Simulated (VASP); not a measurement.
# Mg5Pd2 (P6_3/mmc) in VASP: single point with LDA

Aim: the single point of Mg5Pd2 with LDA.

All numbers are computed with VASP 6.6.1; they aren't measurements. Logs are shortened: lines on timing, memory, paths and dates and some standing lists are left out, and cuts for length are marked.

## Step 1: The cell of the first run

The structure is hexagonal, space group P6_3/mmc (No. 194). The conventional cell has a = 8.477 Å, b = 8.477 Å, c = 8.090 Å, α = 90.00°, β = 90.00°, γ = 120.00°. Within 3.6 Å of Mg (site symmetry -3m) lie 6 Pd at 2.70 Å and 6 Mg at 2.87 Å. Within 3.6 Å of Mg (site symmetry mm2) lie 3 Pd at 2.70 to 3.03 Å and 10 Mg at 3.08 to 3.23 Å. Mg (site symmetry m) has 4 Pd at 2.56 to 2.90 Å and 8 Mg at 2.87 to 3.21 Å within 3.4 Å. Pd (site symmetry -6m2) has 9 Mg at 2.56 to 3.03 Å within 3.4 Å. Pd (site symmetry mm2) has 10 Mg at 2.70 to 2.90 Å and 2 Pd at 3.11 Å within 3.6 Å.

## Step 2: Single point, LDA

INCAR

```
PREC = Accurate
ENCUT = 520
EDIFF = 1E-6
ISMEAR = -1
SIGMA = 0.05
LREAL = Auto
LASPH = T
NELM = 100
ALGO = Normal
ISIF = 2
LWAVE = F
LCHARG = F
NBANDS = 80
```

KPOINTS

```
regular mesh
0
Gamma
  5 5 5
```

POSCAR

```
Mg5Pd2
1.0
    8.4765326269      0.0000000000      0.0000000000
   -4.2382663134      7.3408925909      0.0000000000
    0.0000000000      0.0000000000      8.0902806065
Mg Pd
20 8
Direct
    0.0000000000      0.0000000000      0.0000000000
    0.0000000000      0.0000000000      0.5000000000
    0.4601655007      0.9203310015      0.2500000000
    0.5398344993      0.4601655007      0.7500000000
    0.9203310015      0.4601655007      0.7500000000
    0.0796689985      0.5398344993      0.2500000000
    0.4601655007      0.5398344993      0.2500000000
    0.5398344993      0.0796689985      0.7500000000
    0.1925878531      0.3851757063      0.9371302562
    0.8074121469      0.1925878531      0.4371302562
    0.3851757063      0.1925878531      0.4371302562
    0.6148242937      0.8074121469      0.9371302562
    0.1925878531      0.8074121469      0.9371302562
    0.8074121469      0.6148242937      0.0628697438
    0.8074121469      0.1925878531      0.0628697438
    0.8074121469      0.6148242937      0.4371302562
    0.3851757063      0.1925878531      0.0628697438
    0.6148242937      0.8074121469      0.5628697438
    0.1925878531      0.3851757063      0.5628697438
    0.1925878531      0.8074121469      0.5628697438
    0.3333333333      0.6666666667      0.7500000000
    0.6666666667      0.3333333333      0.2500000000
    0.1223086389      0.2446172779      0.2500000000
    0.8776913611      0.1223086389      0.7500000000
    0.2446172779      0.1223086389      0.7500000000
    0.7553827221      0.8776913611      0.2500000000
    0.1223086389      0.8776913611      0.2500000000
    0.8776913611      0.7553827221      0.7500000000
```

Potentials or basis: VASP PAW LDA potentials, release 64 (Mg, Pd).

Run with:

```sh
> cat potpaw_LDA.64/Mg/POTCAR potpaw_LDA.64/Pd/POTCAR > POTCAR
> mpirun -np 1 vasp_std > vasp.out
```

OUTCAR:

```text
PREC = Accurate
   ENCUT = 520
   EDIFF = 1E-6
   ISMEAR = -1
   LREAL = Auto
   LASPH = T
   NELM = 100
   ISIF = 2

 ion  position               nearest neighbor table
   1  0.000  0.000  0.000-  24 2.70  27 2.70  23 2.70  28 2.70  25 2.70  26 2.70  13 2.87  15 2.87
                            14 2.87   9 2.87  12 2.87  17 2.87
   2  0.000  0.000  0.500-  24 2.70  27 2.70  23 2.70  28 2.70  25 2.70  26 2.70  10 2.87  20 2.87
                            19 2.87  16 2.87  11 2.87  18 2.87
   3  0.460  0.920  0.250-  26 2.70  27 2.70  22 3.03  17 3.08  11 3.08  10 3.08  15 3.08  18 3.21
                            12 3.21  20 3.21  13 3.21   7 3.23   6 3.23
   4  0.540  0.460  0.750-  25 2.70  28 2.70  21 3.03  18 3.08  12 3.08  19 3.08   9 3.08  17 3.21
                            11 3.21  14 3.21  16 3.21   8 3.23   5 3.23
   5  0.920  0.460  0.750-  28 2.70  24 2.70  21 3.03  19 3.08   9 3.08  20 3.08  13 3.08  16 3.21
                            14 3.21  10 3.21  15 3.21   4 3.23   8 3.23
   6  0.080  0.540  0.250-  23 2.70  27 2.70  22 3.03  16 3.08  14 3.08  10 3.08  15 3.08  19 3.21
                             9 3.21  20 3.21  13 3.21   7 3.23   3 3.23
   7  0.460  0.540  0.250-  26 2.70  23 2.70  22 3.03  17 3.08  11 3.08  14 3.08  16 3.08  18 3.21
                            12 3.21  19 3.21   9 3.21   3 3.23   6 3.23
   8  0.540  0.080  0.750-  25 2.70  24 2.70  21 3.03  18 3.08  12 3.08  20 3.08  13 3.08  17 3.21
                            11 3.21  10 3.21  15 3.21   4 3.23   5 3.23
   9  0.193  0.385  0.937-  21 2.56  23 2.73   1 2.87  24 2.90  25 2.90  15 3.00  17 3.00  19 3.03
[... 25 lines left out ...]
  22  0.667  0.333  0.250-  10 2.56  15 2.56  14 2.56  16 2.56  11 2.56  17 2.56   3 3.03   6 3.03
                             7 3.03
  23  0.122  0.245  0.250-   6 2.70   7 2.70   1 2.70   2 2.70   9 2.73  19 2.73  15 2.90  10 2.90
                            17 2.90  11 2.90  27 3.11  26 3.11
  24  0.878  0.122  0.750-   5 2.70   8 2.70   1 2.70   2 2.70  10 2.73  15 2.73  12 2.90  18 2.90
                             9 2.90  19 2.90  28 3.11  25 3.11
  25  0.245  0.122  0.750-   8 2.70   4 2.70   1 2.70   2 2.70  11 2.73  17 2.73  13 2.90  20 2.90
                            19 2.90   9 2.90  24 3.11  28 3.11
  26  0.755  0.878  0.250-   3 2.70   7 2.70   1 2.70   2 2.70  12 2.73  18 2.73  15 2.90  10 2.90
                            16 2.90  14 2.90  27 3.11  23 3.11
  27  0.122  0.878  0.250-   6 2.70   3 2.70   1 2.70   2 2.70  13 2.73  20 2.73  17 2.90  11 2.90
                            14 2.90  16 2.90  23 3.11  26 3.11
  28  0.878  0.755  0.750-   5 2.70   4 2.70   1 2.70   2 2.70  14 2.73  16 2.73  13 2.90  20 2.90
                            18 2.90  12 2.90  24 3.11  25 3.11

  LATTYP: Found a hexagonal cell.
 ALAT       =     8.4765326269
 C/A-ratio  =     0.9544327808

  Lattice vectors:

 A1 = (   8.4765326269,   0.0000000000,   0.0000000000)
 A2 = (  -4.2382663134,   7.3408925909,   0.0000000000)
 A3 = (   0.0000000000,   0.0000000000,   8.0902806065)

Analysis of symmetry for initial positions (statically):
=====================================================================
 Subroutine PRICEL returns:
 Original cell was already a primitive cell.
[... 183 lines left out ...]
   IALGO  =     38    algorithm
   IMIX   =      4    mixing-type and parameters
     AMIX     =   0.40;   BMIX     =  1.00
     AMIX_MAG =   1.60;   BMIX_MAG =  1.00
  volume/ion in A,a.u.               =      17.98       121.33
  Fermi-wavevector in a.u.,A,eV,Ry     =   1.015060  1.918185 14.018717  1.030347
  Thomas-Fermi vector in A             =   2.148324
   LORBIT       =      0    0 simple, 1 ext, 2 COOP (PROOUT), +10 PAW based schemes
   GGA     = CA    functional components
   LHFCALC =     F    Hartree Fock is set to
   AEXX    =    0.0000 exact exchange contribution
   IVDW    =     0    specifies the selected vdW correction
   LEPSILON=     F    determine dielectric tensor
   LRPA    =     F    only Hartree local field effects (RPA)
 non-spin polarized calculation
  energy-cutoff  :      520.00
  volume of cell :      503.42
 maximum number of plane-waves:     13567
 NGX is ok and might be reduce to    64
   NGX = 31   NGY = 31   NGZ = 31

 number of electron     119.9999993 magnetization

 Free energy of the ion-electron system (eV)
  ---------------------------------------------------
  ext. energy  EPLUGINS =         0.00000000
  ---------------------------------------------------
  free energy    TOTEN  =      -102.92279349 eV

  energy without entropy =     -102.83809762  energy(sigma->0) =     -102.88044555

 E-fermi :   4.7029     XC(G=0): -10.2042

 val. band max:        4.6949480992   @ k =   0.2000   0.0000   0.0000
 cond. band min:       4.7180596462   @ k =   0.2000   0.0000   0.2000
 fundamental gap:      0.0231115470
 Fermi energy:         4.7029131013

 k-point     1 :       0.0000    0.0000    0.0000
  band No.  band energies     occupation
      1      -2.7536      2.00000
      2      -0.8099      2.00000
      3      -0.4702      2.00000
      4      -0.4702      2.00000
      5      -0.2684      2.00000
      6      -0.1649      2.00000
[... 1114 lines left out ...]
     71       6.5534      0.00000
     72       6.6697      0.00000
 [bands above 72 left out]

------------------------ aborting loop because EDIFF is reached ----------------------------------------

  FORCE on cell =-STRESS in cart. coord.  units (eV):
  Direction    XX          YY          ZZ          XY          YZ          ZX
  --------------------------------------------------------------------------------------
  -------------------------------------------------------------------------------------
  Total       -1.0953884     -1.0953884     -1.3912847     -0.0000000      0.0000000     -0.0000000
  in kB       -3.4861657     -3.4861657     -4.4278805     -0.0000000      0.0000000     -0.0000000
  external PRESSURE =      -3.8000706 kB  Pullay stress =       0.0000000 kB

 VOLUME and BASIS-vectors are now :
 -----------------------------------------------------------------------------
  energy-cutoff  :      520.00
  volume of cell :      503.42
      direct lattice vectors                 reciprocal lattice vectors
     8.476532627  0.000000000  0.000000000     0.117972766  0.068111608  0.000000000
    -4.238266313  7.340892591  0.000000000     0.000000000  0.136223216  0.000000000
     0.000000000  0.000000000  8.090280607     0.000000000  0.000000000  0.123605107

 POSITION                                       TOTAL-FORCE (eV/Angst)
 -----------------------------------------------------------------------------------
      0.00000      0.00000      0.00000        -0.000000      0.000000      0.000000
      0.00000      0.00000      4.04514        -0.000000      0.000000      0.000000
     -0.00000      6.75605      2.02257        -0.000000     -0.003213      0.000000
      2.62562      3.37803      6.06771         0.002782     -0.001606      0.000000
      5.85091      3.37803      6.06771        -0.002782     -0.001606     -0.000000
     -1.61265      3.96287      2.02257         0.002782      0.001606      0.000000
[... 20 lines left out ...]
     -2.68314      6.44304      2.02257        -0.004077      0.002354     -0.000000
      4.23827      5.54518      6.06771         0.000000      0.004707      0.000000
 -----------------------------------------------------------------------------------
    total drift:                               -0.000000      0.000000      0.000000

  FREE ENERGIE OF THE ION-ELECTRON SYSTEM (eV)
  ---------------------------------------------------
  free  energy   TOTEN  =      -102.9227934865 eV

  energy  without entropy=     -102.8380976163  energy(sigma->0) =     -102.88044555
```

stdout:

```text
POSCAR found type information on POSCAR MgPd
 POSCAR found :  2 types and      28 ions
 scaLAPACK will be used
 LDA part: xc-table for (Slater(with rela. corr.)+CA(PZ))
 , standard interpolation
 POSCAR, INCAR and KPOINTS ok, starting setup
 FFT: planning ... GRIDC
 FFT: planning ... GRID_SOFT
 FFT: planning ... GRID
 WAVECAR not read
 entering main loop
```

Wall time 10 min (1 thread of Intel Xeon Platinum 8488C (Sapphire Rapids), shared host); peak memory 0.62 GiB.

What came out:

| Property | Result |
| --- | --- |
| Free energy | -102.9228 eV |
| Pressure | -0.4 GPa |
| Largest force | 0.006 eV/Å |
| Band gap on the k mesh | zero (bands 60 and 61 overlap by 0.95 eV) |

Forces in eV/Å, atoms in the order of the input:
```
Mg   0.000  0.000  0.000
Mg   0.000  0.000  0.000
Mg   0.000 -0.003  0.000
Mg   0.003 -0.002  0.000
Mg  -0.003 -0.002  0.000
Mg   0.003  0.002  0.000
Mg  -0.003  0.002  0.000
Mg   0.000  0.003  0.000
Mg   0.000 -0.002  0.006
Mg   0.002 -0.001  0.006
Mg  -0.002 -0.001  0.006
Mg   0.002  0.001  0.006
Mg  -0.002  0.001  0.006
Mg   0.000  0.002 -0.006
Mg   0.002 -0.001 -0.006
Mg   0.000  0.002  0.006
Mg  -0.002 -0.001 -0.006
Mg   0.002  0.001 -0.006
Mg   0.000 -0.002 -0.006
Mg  -0.002  0.001 -0.006
Pd   0.000  0.000  0.000
Pd   0.000  0.000  0.000
Pd   0.000 -0.005  0.000
Pd   0.004 -0.002  0.000
Pd  -0.004 -0.002  0.000
Pd   0.004  0.002  0.000
Pd  -0.004  0.002  0.000
Pd   0.000  0.005  0.000
```

Stress tensor (GPa, compression positive):
```
-0.35  0.00  0.00
 0.00 -0.35  0.00
 0.00  0.00 -0.44
```

Levels at points of the mesh, in eV from the Fermi level:
```csv
k point,band 57,band 58,band 59,band 60,band 61,band 62,band 63,band 64
"(0.00, 0.00, 0.00)",-1.30,-1.24,-0.89,-0.61,-0.61,0.99,1.30,1.30
```

The gap in the log of VASP goes by the Fermi energy; the results here count the filled bands.